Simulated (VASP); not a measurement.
# SnF4 (I4/mmm) in VASP: notebook

SnF4 is run at these levels: r2SCAN; tasks: single point.

All numbers are computed with VASP 6.6.1; they aren't measurements. Logs are shortened: lines on timing, memory, paths and dates and some standing lists are left out, and cuts for length are marked.

## (1) The cell of the first run

Symmetry: I4/mmm, No. 139, tetragonal system. Conventional cell: a = 3.888 Å, b = 3.888 Å, c = 7.296 Å, α = 90.00°, β = 90.00°, γ = 90.00°. Sn (site symmetry 4/mmm) has 6 F at 1.73 to 1.94 Å within 2.3 Å. F (site symmetry 4mm) has 1 Sn at 1.73 Å within 2.3 Å. Within 2.8 Å of F (site symmetry mmm) lie 2 Sn at 1.94 Å and 12 F at 2.60 to 2.75 Å.

## (2) Single point, r2SCAN (strain -0.040 along x and y, -0.080 along z)

POSCAR

```
SnF4
1.0
   -1.9440000000      1.9440000000      3.6478000000
    1.9440000000     -1.9440000000      3.6478000000
    1.9440000000      1.9440000000     -3.6478000000
Sn F
1 4
Direct
    0.0000000000      0.0000000000      0.0000000000
    0.2370000000      0.2370000000      0.0000000000
    0.7630000000      0.7630000000      0.0000000000
    0.5000000000      0.0000000000      0.5000000000
    0.0000000000      0.5000000000      0.5000000000
```

INCAR.step1

```
PREC = Accurate
ENCUT = 520
ISMEAR = 0
SIGMA = 0.05
LREAL = F
LASPH = T
NELM = 80
NBANDS = 29
GGA = PE
ALGO = Normal
EDIFF = 1E-4
LWAVE = T
LCHARG = F
```

INCAR.step2

```
PREC = Accurate
ENCUT = 520
EDIFF = 1E-6
ISMEAR = 0
SIGMA = 0.05
LREAL = F
LASPH = T
NELM = 80
ALGO = Normal
ISIF = 2
LWAVE = F
LCHARG = F
METAGGA = R2SCAN
LMIXTAU = T
NBANDS = 29
ISTART = 1
```

KPOINTS

```
regular mesh
0
Gamma
  8 8 8
```

Potentials or basis: VASP PAW PBE potentials, release 64 (Sn_d, F).

Launch:

```bash
$ cat potpaw_PBE.64/Sn_d/POTCAR potpaw_PBE.64/F/POTCAR > POTCAR
$ cp INCAR.step1 INCAR
$ mpirun -np 1 vasp_std > vasp.out
$ cp INCAR.step2 INCAR
$ mpirun -np 1 vasp_std > vasp.out
```

OUTCAR:

```text
PREC = Accurate
   ENCUT = 520
   EDIFF = 1E-6
   ISMEAR = 0
   LREAL = F
   LASPH = T
   NELM = 80
   ISIF = 2
   METAGGA = R2SCAN
   ISTART = 1

 ion  position               nearest neighbor table
   1  0.000  0.000  0.000-   2 1.73   3 1.73   4 1.94   5 1.94   5 1.94   4 1.94
   2  0.237  0.237  0.000-   1 1.73
   3  0.763  0.763  0.000-   1 1.73
   4  0.500  0.000  0.500-   1 1.94   1 1.94
   5  0.000  0.500  0.500-   1 1.94   1 1.94

  LATTYP: Found a body centered tetragonal cell.
 ALAT       =     3.8880000000
 C/A-ratio  =     1.8764403292

  Lattice vectors:

 A1 = (  -1.9440000000,   1.9440000000,   3.6478000000)
 A2 = (   1.9440000000,  -1.9440000000,   3.6478000000)
 A3 = (   1.9440000000,   1.9440000000,  -3.6478000000)

Analysis of symmetry for initial positions (statically):
=====================================================================
 Subroutine PRICEL returns:
 Original cell was already a primitive cell.

 Routine SETGRP: Setting up the symmetry group for a
 body centered tetragonal supercell.

 Subroutine GETGRP returns: Found 16 space group operations
 (whereof 16 operations were pure point group operations)
 out of a pool of 16 trial point group operations.

The static configuration has the point symmetry D_4h.

Analysis of symmetry for dynamics (positions and initial velocities):
=====================================================================
 Subroutine PRICEL returns:
 Original cell was already a primitive cell.

 Routine SETGRP: Setting up the symmetry group for a
 body centered tetragonal supercell.

 Subroutine GETGRP returns: Found 16 space group operations
 (whereof 16 operations were pure point group operations)
 out of a pool of 16 trial point group operations.

The dynamic configuration has the point symmetry D_4h.

 Subroutine INISYM returns: Found 16 space group operations
 (whereof 16 operations are pure point group operations),
 and found     1 'primitive' translations

----------------------------------------------------------------------------------------

                                     Primitive cell

  volume of cell :      55.1421

  direct lattice vectors                    reciprocal lattice vectors
    -1.944000000  1.944000000  3.647800000     0.000000000  0.257201646  0.137068918
     1.944000000 -1.944000000  3.647800000     0.257201646  0.000000000  0.137068918
     1.944000000  1.944000000 -3.647800000     0.257201646  0.257201646  0.000000000

  length of vectors
     4.567791243  4.567791243  4.567791243     0.291445664  0.291445664  0.363738056

  position of ions in fractional coordinates (direct lattice)
     0.000000000  0.000000000  0.000000000
     0.237000000  0.237000000  0.000000000
     0.763000000  0.763000000  0.000000000
     0.500000000  0.000000000  0.500000000
     0.000000000  0.500000000  0.500000000

  ion indices of the primitive-cell ions
   primitive index   ion index
                 1           1
                 2           2
                 3           3
                 4           4
                 5           5

----------------------------------------------------------------------------------------

 KPOINTS: regular mesh

Automatic generation of k-mesh.
 Grid dimensions read from file:
 generate k-points for:    8    8    8

 Generating k-lattice:

  Cartesian coordinates                     Fractional coordinates (reciprocal lattice)
     0.000000000  0.032150206  0.017133615     0.125000000  0.000000000  0.000000000
     0.032150206  0.000000000  0.017133615     0.000000000  0.125000000  0.000000000
     0.032150206  0.032150206  0.000000000     0.000000000  0.000000000  0.125000000

  Length of vectors
     0.036430708  0.036430708  0.045467257

  Shift w.r.t. Gamma in fractional coordinates (k-lattice)
     0.000000000  0.000000000  0.000000000

 Subroutine IBZKPT returns following result:
 ===========================================

 Found     59 irreducible k-points:

 Following reciprocal coordinates:
            Coordinates               Weight
  0.000000  0.000000  0.000000      1.000000
  0.125000 -0.000000  0.000000      8.000000
  0.250000 -0.000000  0.000000      8.000000
  0.375000 -0.000000  0.000000      8.000000
  0.500000 -0.000000  0.000000      4.000000
  0.125000  0.125000  0.000000      8.000000
[... 16 lines left out ...]
  0.250000  0.125000  0.125000     16.000000
  0.375000  0.125000  0.125000      8.000000
 [... further k-points ...]
   k-points           NKPTS =     59   k-points in BZ     NKDIM =     59   number of bands    NBANDS=     29
   number of dos      NEDOS =    301   number of ions     NIONS =      5
   total plane-waves  NPLWV =  46656
   dimension x,y,z NGX =    36 NGY =   36 NGZ =   36
   dimension x,y,z NGXF=    72 NGYF=   72 NGZF=   72
   ions per type =               1   4
   NGX,Y,Z   is equivalent  to a cutoff of  13.10, 13.10, 13.10 a.u.
   NGXF,Y,Z  is equivalent  to a cutoff of  26.20, 26.20, 26.20 a.u.
 SYSTEM =  unknown system
   PREC   = accura    normal or accurate (medium, high low for compatibility)
   ISTART =      1    job   : 0-new  1-cont  2-samecut
   ICHARG =      0    charge: 1-file 2-atom 10-const
   ISPIN  =      1    spin polarized calculation?
   LNONCOLLINEAR =      F non collinear calculations
   LSORBIT =      F    spin-orbit coupling
   LASPH  =      T    aspherical Exc in radial PAW
   ENCUT  =  520.0 eV  38.22 Ry    6.18 a.u.   8.49  8.49  8.49*2*pi/ulx,y,z
   NELM   =     80;   NELMIN=  2; NELMDL=  0     # of ELM steps
   EDIFF  = 0.1E-05   stopping-criterion for ELM
   LREAL  =      F    real-space projection
   EDIFFG = 0.1E-04   stopping-criterion for IOM
   NSW    =      0    number of steps for IOM
   IBRION =     -1    ionic relax: 0-MD 1-quasi-New 2-CG
   NFREE  =      0    steps in history (QN), initial steepest desc. (CG)
   ISIF   =      2    stress and relaxation
   ISYM   =      2    0-nonsym 1-usesym 2-fastsym
   POTIM  = 0.5000    time-step for ionic-motion
   TEBEG  =    0.0;   TEEND  =   0.0 temperature during run
   PSTRESS=    0.0 pullay stress
   NELECT =      42.0000    total number of electrons
   NUPDOWN=      -1.0000    fix difference up-down
   EMIN   =  10.00;   EMAX   =-10.00  energy-range for DOS
   EFERMI =   0.00;   METHOD = LEGACY
   ISMEAR =     0;   SIGMA  =   0.05  broadening in eV -4-tet -1-fermi 0-gaus
   EFERMI_NEDOS =   21; number of points for ismear=-14 and -15
   IALGO  =     38    algorithm
   IMIX   =      4    mixing-type and parameters
     AMIX     =   0.40;   BMIX     =  1.00
     AMIX_MAG =   1.60;   BMIX_MAG =  1.00
  volume/ion in A,a.u.               =      11.03        74.42
  Fermi-wavevector in a.u.,A,eV,Ry     =   1.495077  2.825285 30.412474  2.235254
  Thomas-Fermi vector in A             =   2.607268
   LORBIT       =      0    0 simple, 1 ext, 2 COOP (PROOUT), +10 PAW based schemes
   METAGGA = R2SCAN    functional components
   LHFCALC =     F    Hartree Fock is set to
   AEXX    =    0.0000 exact exchange contribution
   IVDW    =     0    specifies the selected vdW correction
   LEPSILON=     F    determine dielectric tensor
   LRPA    =     F    only Hartree local field effects (RPA)
 non-spin polarized calculation
 Gauss-broadening in eV      SIGMA  =   0.05
  energy-cutoff  :      520.00
  volume of cell :       55.14
 maximum number of plane-waves:      1525
 NGX is ok and might be reduce to    36
   NGX = 17   NGY = 17   NGZ = 17

 number of electron      42.0000004 magnetization

 Free energy of the ion-electron system (eV)
  ---------------------------------------------------
  ext. energy  EPLUGINS =         0.00000000
  ---------------------------------------------------
  free energy    TOTEN  =       -48.55802285 eV

  energy without entropy =      -48.55802285  energy(sigma->0) =      -48.55802285

 E-fermi :   0.9553     XC(G=0): -11.2713

 val. band max:        0.6469136561   @ k =   0.5000   0.5000   0.0000
 cond. band min:       7.2263699704   @ k =   0.0000   0.0000   0.0000
 fundamental gap:      6.5794563143
 Fermi energy:         0.9553350382

 k-point     1 :       0.0000    0.0000    0.0000
  band No.  band energies     occupation
      1     -22.9666      2.00000
      2     -22.8299      2.00000
      3     -22.8275      2.00000
      4     -20.8439      2.00000
      5     -17.6691      2.00000
      6     -17.5827      2.00000
[... 21 lines left out ...]
     28      18.9465      0.00000
     29      18.9694      0.00000

 k-point     2 :       0.1250   -0.0000    0.0000
  band No.  band energies     occupation
      1     -22.9241      2.00000
      2     -22.8345      2.00000
      3     -22.7501      2.00000
      4     -20.8704      2.00000
      5     -17.6744      2.00000
      6     -17.5873      2.00000
[... 21 lines left out ...]
     28      18.9285      0.00000
     29      19.0722      0.00000

 k-point     3 :       0.2500   -0.0000    0.0000
  band No.  band energies     occupation
      1     -22.8508      2.00000
      2     -22.8388      2.00000
      3     -22.5177      2.00000
      4     -20.9383      2.00000
      5     -17.6873      2.00000
      6     -17.5987      2.00000
[... 21 lines left out ...]
     28      19.2253      0.00000
     29      19.3606      0.00000

 k-point     4 :       0.3750   -0.0000    0.0000
  band No.  band energies     occupation
      1     -22.8646      2.00000
      2     -22.7586      2.00000
      3     -22.2361      2.00000
      4     -21.0102      2.00000
      5     -17.7001      2.00000
      6     -17.6117      2.00000
[... 597 lines left out ...]
     28      18.7321      0.00000
     29      20.1132      0.00000

 k-point    23 :       0.2500    0.1250    0.1250
  band No.  band energies     occupation
      1     -22.7779      2.00000
      2     -22.4977      2.00000
      3     -22.2237      2.00000
      4     -21.0237      2.00000
      5     -17.7192      2.00000
      6     -17.6866      2.00000
[... 21 lines left out ...]
     28      18.9699      0.00000
     29      20.1622      0.00000

 k-point    24 :       0.3750    0.1250    0.1250
  band No.  band energies     occupation
      1     -22.7670      2.00000
      2     -22.4872      2.00000
      3     -22.0878      2.00000
      4     -21.0468      2.00000
      5     -17.8858      2.00000
      6     -17.7245      2.00000
[... 21 lines left out ...]
     28      19.3509      0.00000
     29      19.8862      0.00000

 [... further k-points ...]

------------------------ aborting loop because EDIFF is reached ----------------------------------------

  FORCE on cell =-STRESS in cart. coord.  units (eV):
  Direction    XX          YY          ZZ          XY          YZ          ZX
  --------------------------------------------------------------------------------------
  -------------------------------------------------------------------------------------
  Total        9.2120273      9.2120273     25.7236498      0.0000000     -0.0000000      0.0000000
  in kB      267.6592572    267.6592572    747.4112658      0.0000000     -0.0000000      0.0000000
  external PRESSURE =     427.5765934 kB  Pullay stress =       0.0000000 kB

 VOLUME and BASIS-vectors are now :
 -----------------------------------------------------------------------------
  energy-cutoff  :      520.00
  volume of cell :       55.14
      direct lattice vectors                 reciprocal lattice vectors
    -1.944000000  1.944000000  3.647800000     0.000000000  0.257201646  0.137068918
     1.944000000 -1.944000000  3.647800000     0.257201646  0.000000000  0.137068918
     1.944000000  1.944000000 -3.647800000     0.257201646  0.257201646  0.000000000

 POSITION                                       TOTAL-FORCE (eV/Angst)
 -----------------------------------------------------------------------------------
      0.00000      0.00000      0.00000         0.000000      0.000000     -0.000000
      0.00000      0.00000      1.72906        -0.000000     -0.000000      7.005703
      0.00000      0.00000      5.56654         0.000000      0.000000     -7.005703
      0.00000      1.94400      0.00000         0.000000      0.000000      0.000000
      1.94400      0.00000      0.00000         0.000000      0.000000      0.000000
 -----------------------------------------------------------------------------------
    total drift:                                0.000000      0.000000     -0.000000

  FREE ENERGIE OF THE ION-ELECTRON SYSTEM (eV)
  ---------------------------------------------------
  free  energy   TOTEN  =       -48.5580228479 eV

  energy  without entropy=      -48.5580228479  energy(sigma->0) =      -48.55802285
```

Run time: 4.6 min. Hardware: 1 thread of Intel Xeon Platinum 8488C (Sapphire Rapids), shared host; peak memory 0.26 GiB.

What came out:

* Free energy: -48.5580 eV
* Pressure: 42.8 GPa
* Largest force: 7.006 eV/Å
* Band gap on the k mesh: 6.58 eV (least direct gap 6.95 eV)

Forces on the atoms (eV/Å):
```
Sn   0.000  0.000  0.000
F    0.000  0.000  7.006
F    0.000  0.000 -7.006
F    0.000  0.000  0.000
F    0.000  0.000  0.000
```

Stress tensor (GPa, compression positive):
```
26.77  0.00  0.00
 0.00 26.77  0.00
 0.00  0.00 74.74
```

Caveat: the cell differs from its parent crystal (strain -0.040 along x and y, -0.080 along z); the cell stands under pressure; the PAW data sets were made with another functional, which shifts forces and pressure a little; spin-orbit coupling is left out, which moves the levels of the heavy elements.

## (3) Single point, r2SCAN (strain -0.080 along x and y, +0.040 along z)

Changes to POSCAR since step 2:

```diff
@@ -2,5 +2,5 @@
 1.0
-   -1.9440000000      1.9440000000      3.6478000000
-    1.9440000000     -1.9440000000      3.6478000000
-    1.9440000000      1.9440000000     -3.6478000000
+   -1.8630000000      1.8630000000      4.1236000000
+    1.8630000000     -1.8630000000      4.1236000000
+    1.8630000000      1.8630000000     -4.1236000000
 Sn F
```

INCAR.step1

```
SYSTEM = SnF4
PREC     = Accurate       ! precision mode
ENCUT    = 520            ! plane-wave cutoff, eV
ISMEAR   = 0              ! smearing method
SIGMA    = 0.05           ! smearing width, eV
LREAL    = .FALSE.        ! projectors in reciprocal space
LASPH    = .TRUE.         ! aspherical terms in the spheres
NELM     = 60             ! most SCF steps
NBANDS   = 29             ! bands
GGA      = PE             ! functional
ALGO     = Normal         ! electronic algorithm
EDIFF    = 1E-4           ! SCF threshold, eV
LWAVE    = .TRUE.         ! write WAVECAR
LCHARG   = .FALSE.        ! write CHGCAR
```

INCAR.step2

```
SYSTEM = SnF4
PREC     = Accurate       ! precision mode
ENCUT    = 520            ! plane-wave cutoff, eV
EDIFF    = 1E-7           ! SCF threshold, eV
ISMEAR   = 0              ! smearing method
SIGMA    = 0.05           ! smearing width, eV
LREAL    = .FALSE.        ! projectors in reciprocal space
LASPH    = .TRUE.         ! aspherical terms in the spheres
NELM     = 60             ! most SCF steps
ALGO     = Normal         ! electronic algorithm
ISIF     = 2              ! what is computed and relaxed
LWAVE    = .FALSE.        ! write WAVECAR
LCHARG   = .FALSE.        ! write CHGCAR
METAGGA  = R2SCAN         ! meta-GGA
LMIXTAU  = .TRUE.       
NBANDS   = 29             ! bands
ISTART   = 1
```

KPOINTS

```
Automatic mesh
0
G
  8 8 8
  0 0 0
```

Potentials or basis: VASP PAW PBE potentials, release 64 (Sn_d, F).

Launch:

```bash
$ cat potpaw_PBE.64/Sn_d/POTCAR potpaw_PBE.64/F/POTCAR > POTCAR
$ cp INCAR.step1 INCAR
$ mpirun -np 1 vasp_std > vasp.out
$ cp INCAR.step2 INCAR
$ mpirun -np 1 vasp_std > vasp.out
```

Run time: 4.6 min. Hardware: 1 thread of Intel Xeon Platinum 8488C (Sapphire Rapids), shared host; peak memory 0.26 GiB.

Results (log left out):

```yaml
Free_energy: -48.6355 eV
Pressure: 27.1 GPa
Largest_force: 0.661 eV/Å
Band_gap_on_the_k_mesh: 3.93 eV (least direct gap 4.23 eV)
```

Forces in eV/Å, atoms in the order of the input:
```
Sn   0.000  0.000  0.000
F    0.000  0.000 -0.661
F    0.000  0.000  0.661
F    0.000  0.000  0.000
F    0.000  0.000  0.000
```

Stress tensor (GPa, compression positive):
```
 46.61   0.00   0.00
  0.00  46.61   0.00
  0.00   0.00 -11.80
```

Levels at points of the mesh, in eV from the valence-band top:
| k point | band 19 | band 20 | band 21 | band 22 | band 23 | band 24 |
| --- | --- | --- | --- | --- | --- | --- |
| (0.00, 0.00, 0.00) | -1.84 | -0.30 | -0.30 | 3.93 | 12.06 | 14.31 |
| (0.50, 0.00, 0.00) | -1.13 | -1.09 | -1.04 | 7.32 | 10.40 | 12.34 |
| (0.50, 0.50, 0.00) | -1.60 | -0.18 | 0.00 | 9.52 | 9.99 | 10.83 |
| (0.50, 0.50, 0.50) | -1.80 | -0.22 | -0.22 | 5.38 | 10.68 | 12.07 |

Caveat: the cell differs from its parent crystal (strain -0.080 along x and y, +0.040 along z); the cell stands under pressure; the PAW data sets were made with another functional, which shifts forces and pressure a little; spin-orbit coupling is left out, which moves the levels of the heavy elements.
